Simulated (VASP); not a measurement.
# CdS (Hawleyite) (F-43m) in VASP: further runs

One crystal, CdS (Hawleyite), is run at these levels: r2SCAN, r2SCAN+D4; tasks: single point.

All numbers are computed with VASP 6.6.1; they aren't measurements. Logs are shortened: lines on timing, memory, paths and dates and some standing lists are left out, and cuts for length are marked.

### 1 Starting point

The structure is cubic, space group F-43m (No. 216). The conventional cell has a = 5.851 Å, b = 5.851 Å, c = 5.851 Å, α = 90.00°, β = 90.00°, γ = 90.00°. Cd (site symmetry -43m) is surrounded by 4 S at 2.53 Å. S (site symmetry -43m) has 4 Cd at 2.53 Å as nearest neighbours.

### 2 Single point, r2SCAN

Input file POSCAR:

```
CdS
1.0
    0.0000000000      2.9255950604      2.9255950604
    2.9255950604      0.0000000000      2.9255950604
    2.9255950604      2.9255950604      0.0000000000
Cd S
1 1
Direct
    0.0000000000      0.0000000000      0.0000000000
    0.2500000000      0.2500000000      0.2500000000
```

Input file INCAR.step1:

```
SYSTEM = CdS
PREC = Accurate
ENCUT = 520
ISMEAR = 0
SIGMA = 0.01
LREAL = .FALSE.
LASPH = .TRUE.
NELM = 60
NBANDS = 16
GGA = PE
ALGO = Normal
EDIFF = 1E-4
LWAVE = .TRUE.
LCHARG = .FALSE.
```

Input file INCAR.step2:

```
SYSTEM = CdS
PREC = Accurate
ENCUT = 520
EDIFF = 1E-7
ISMEAR = 0
SIGMA = 0.01
LREAL = .FALSE.
LASPH = .TRUE.
NELM = 60
ALGO = Normal
ISIF = 2
LWAVE = .FALSE.
LCHARG = .FALSE.
METAGGA = R2SCAN
LMIXTAU = .TRUE.
NBANDS = 16
ISTART = 1
```

Input file KPOINTS:

```
regular mesh
0
G
  8 8 8
  0 0 0
```

Potentials or basis: VASP PAW PBE potentials, release 64 (Cd, S).

Command:

```bash
$ cat potpaw_PBE.64/Cd/POTCAR potpaw_PBE.64/S/POTCAR > POTCAR
$ cp INCAR.step1 INCAR
$ mpirun -np 1 vasp_std > vasp.out
$ cp INCAR.step2 INCAR
$ mpirun -np 1 vasp_std > vasp.out
```

OUTCAR:

```text
SYSTEM = CdS
   PREC = Accurate
   ENCUT = 520
   EDIFF = 1E-7
   ISMEAR = 0
   LREAL = .FALSE.
   LASPH = .TRUE.
   NELM = 60
   ISIF = 2
   METAGGA = R2SCAN
   ISTART = 1

 ion  position               nearest neighbor table
   1  0.000  0.000  0.000-   2 2.53   2 2.53   2 2.53   2 2.53
   2  0.250  0.250  0.250-   1 2.53   1 2.53   1 2.53   1 2.53

  LATTYP: Found a face centered cubic cell.
 ALAT       =     5.8511901208

  Lattice vectors:

 A1 = (   0.0000000000,   2.9255950604,   2.9255950604)
 A2 = (   2.9255950604,   0.0000000000,   2.9255950604)
 A3 = (   2.9255950604,   2.9255950604,   0.0000000000)

Analysis of symmetry for initial positions (statically):
=====================================================================
 Subroutine PRICEL returns:
 Original cell was already a primitive cell.

 Routine SETGRP: Setting up the symmetry group for a
 face centered cubic supercell.

 Subroutine GETGRP returns: Found 24 space group operations
 (whereof 24 operations were pure point group operations)
 out of a pool of 48 trial point group operations.

The static configuration has the point symmetry T_d .

Analysis of symmetry for dynamics (positions and initial velocities):
=====================================================================
 Subroutine PRICEL returns:
 Original cell was already a primitive cell.

 Routine SETGRP: Setting up the symmetry group for a
 face centered cubic supercell.

 Subroutine GETGRP returns: Found 24 space group operations
 (whereof 24 operations were pure point group operations)
 out of a pool of 48 trial point group operations.

The dynamic configuration has the point symmetry T_d .

 Subroutine INISYM returns: Found 24 space group operations
 (whereof 24 operations are pure point group operations),
 and found     1 'primitive' translations

----------------------------------------------------------------------------------------

                                     Primitive cell

  volume of cell :      50.0810

  direct lattice vectors                    reciprocal lattice vectors
     0.000000000  2.925595060  2.925595060    -0.170905402  0.170905402  0.170905402
     2.925595060  0.000000000  2.925595060     0.170905402 -0.170905402  0.170905402
     2.925595060  2.925595060  0.000000000     0.170905402  0.170905402 -0.170905402

  length of vectors
     4.137416212  4.137416212  4.137416212     0.296016840  0.296016840  0.296016840

  position of ions in fractional coordinates (direct lattice)
     0.000000000  0.000000000  0.000000000
     0.250000000  0.250000000  0.250000000
[... 73 lines left out ...]
   LSORBIT =      F    spin-orbit coupling
   LASPH  =      T    aspherical Exc in radial PAW
   ENCUT  =  520.0 eV  38.22 Ry    6.18 a.u.   7.69  7.69  7.69*2*pi/ulx,y,z
   NELM   =     60;   NELMIN=  2; NELMDL=  0     # of ELM steps
   EDIFF  = 0.1E-06   stopping-criterion for ELM
   LREAL  =      F    real-space projection
   EDIFFG = 0.1E-05   stopping-criterion for IOM
   NSW    =      0    number of steps for IOM
   IBRION =     -1    ionic relax: 0-MD 1-quasi-New 2-CG
   NFREE  =      0    steps in history (QN), initial steepest desc. (CG)
   ISIF   =      2    stress and relaxation
   ISYM   =      2    0-nonsym 1-usesym 2-fastsym
   POTIM  = 0.5000    time-step for ionic-motion
   TEBEG  =    0.0;   TEEND  =   0.0 temperature during run
   PSTRESS=    0.0 pullay stress
   NELECT =      18.0000    total number of electrons
   NUPDOWN=      -1.0000    fix difference up-down
   EMIN   =  10.00;   EMAX   =-10.00  energy-range for DOS
   EFERMI =   0.00;   METHOD = LEGACY
   ISMEAR =     0;   SIGMA  =   0.01  broadening in eV -4-tet -1-fermi 0-gaus
   EFERMI_NEDOS =   21; number of points for ismear=-14 and -15
   IALGO  =     38    algorithm
   IMIX   =      4    mixing-type and parameters
     AMIX     =   0.40;   BMIX     =  1.00
     AMIX_MAG =   1.60;   BMIX_MAG =  1.00
  volume/ion in A,a.u.               =      25.04       168.98
  Fermi-wavevector in a.u.,A,eV,Ry     =   1.163969  2.199583 18.433501  1.354824
  Thomas-Fermi vector in A             =   2.300513
   LORBIT       =      0    0 simple, 1 ext, 2 COOP (PROOUT), +10 PAW based schemes
   METAGGA = R2SCAN    functional components
   LHFCALC =     F    Hartree Fock is set to
   AEXX    =    0.0000 exact exchange contribution
   IVDW    =     0    specifies the selected vdW correction
   LEPSILON=     F    determine dielectric tensor
   LRPA    =     F    only Hartree local field effects (RPA)
 non-spin polarized calculation
 Gauss-broadening in eV      SIGMA  =   0.01
  energy-cutoff  :      520.00
  volume of cell :       50.08
 maximum number of plane-waves:      1365
   NGX = 15   NGY = 15   NGZ = 15

 number of electron      18.0000005 magnetization

 Free energy of the ion-electron system (eV)
  ---------------------------------------------------
  ext. energy  EPLUGINS =         0.00000000
  ---------------------------------------------------
  free energy    TOTEN  =       -29.68267579 eV

  energy without entropy =      -29.68267579  energy(sigma->0) =      -29.68267579

 E-fermi :   1.0506     XC(G=0):  -9.6878

 val. band max:        0.9703838095   @ k =   0.0000   0.0000   0.0000
 cond. band min:       2.5412093851   @ k =   0.0000   0.0000   0.0000
 fundamental gap:      1.5708255757
 Fermi energy:         1.0505880523

 k-point     1 :       0.0000    0.0000    0.0000
  band No.  band energies     occupation
      1     -11.8472      2.00000
      2      -6.9638      2.00000
      3      -6.9638      2.00000
      4      -6.9638      2.00000
      5      -6.4632      2.00000
      6      -6.4632      2.00000
[... 433 lines left out ...]
      3      -6.7551      2.00000
      4      -6.4884      2.00000
      5      -6.4365      2.00000
      6      -5.9727      2.00000
[... 8 lines left out ...]
     15      13.8252      0.00000
     16      14.7804      0.00000

 [... further k-points ...]
[... 5 lines left out ...]
  --------------------------------------------------------------------------------------
  -------------------------------------------------------------------------------------
  Total        0.3666135      0.3666135      0.3666135      0.0000000      0.0000000      0.0000000
  in kB       11.7286049     11.7286049     11.7286049      0.0000000      0.0000000      0.0000000
  external PRESSURE =      11.7286049 kB  Pullay stress =       0.0000000 kB

 VOLUME and BASIS-vectors are now :
 -----------------------------------------------------------------------------
  energy-cutoff  :      520.00
  volume of cell :       50.08
      direct lattice vectors                 reciprocal lattice vectors
     0.000000000  2.925595060  2.925595060    -0.170905402  0.170905402  0.170905402
     2.925595060  0.000000000  2.925595060     0.170905402 -0.170905402  0.170905402
     2.925595060  2.925595060  0.000000000     0.170905402  0.170905402 -0.170905402

 POSITION                                       TOTAL-FORCE (eV/Angst)
 -----------------------------------------------------------------------------------
      0.00000      0.00000      0.00000         0.000000      0.000000     -0.000000
      1.46280      1.46280      1.46280        -0.000000     -0.000000      0.000000
 -----------------------------------------------------------------------------------
    total drift:                               -0.000005     -0.000005     -0.000005

  FREE ENERGIE OF THE ION-ELECTRON SYSTEM (eV)
  ---------------------------------------------------
  free  energy   TOTEN  =       -29.6826757890 eV

  energy  without entropy=      -29.6826757890  energy(sigma->0) =      -29.68267579
```

OUTCAR.step1:

```text
SYSTEM = CdS
   PREC = Accurate
   ENCUT = 520
   ISMEAR = 0
   LREAL = .FALSE.
   LASPH = .TRUE.
[... 678 lines left out ...]
      0.00000      0.00000      0.00000        -0.000000      0.000000      0.000000
      1.46280      1.46280      1.46280         0.000000     -0.000000     -0.000000
 -----------------------------------------------------------------------------------
    total drift:                               -0.000001     -0.000001     -0.000000

  FREE ENERGIE OF THE ION-ELECTRON SYSTEM (eV)
  ---------------------------------------------------
  free  energy   TOTEN  =        -6.1297673523 eV

  energy  without entropy=       -6.1297673523  energy(sigma->0) =       -6.12976735
```

It took 46 s on 1 thread of Intel Xeon Platinum 8559C (Emerald Rapids), shared host; peak memory 0.19 GiB.

What came out:

| Property | Result |
| --- | --- |
| Free energy | -29.6827 eV |
| Pressure | 1.2 GPa |
| Band gap on the k mesh | 1.57 eV, direct |

Levels at points of the mesh, in eV from the valence-band top:
```
           k point  band 6  band 7  band 8  band 9  band 10  band 11  band 12  band 13
(0.00, 0.00, 0.00)   -7.43    0.00    0.00    0.00     1.57     7.08     7.08     7.08
(0.50, 0.00, 0.00)   -7.06   -4.41   -0.75   -0.75     3.46     7.48     7.48     7.87
(0.50, 0.50, 0.00)   -6.99   -3.94   -1.89   -1.89     3.86     4.75     9.75    11.49
```

Caveat: the PAW data sets were made with another functional, which shifts forces and pressure a little.

(Part 1 of 2 ends here.)
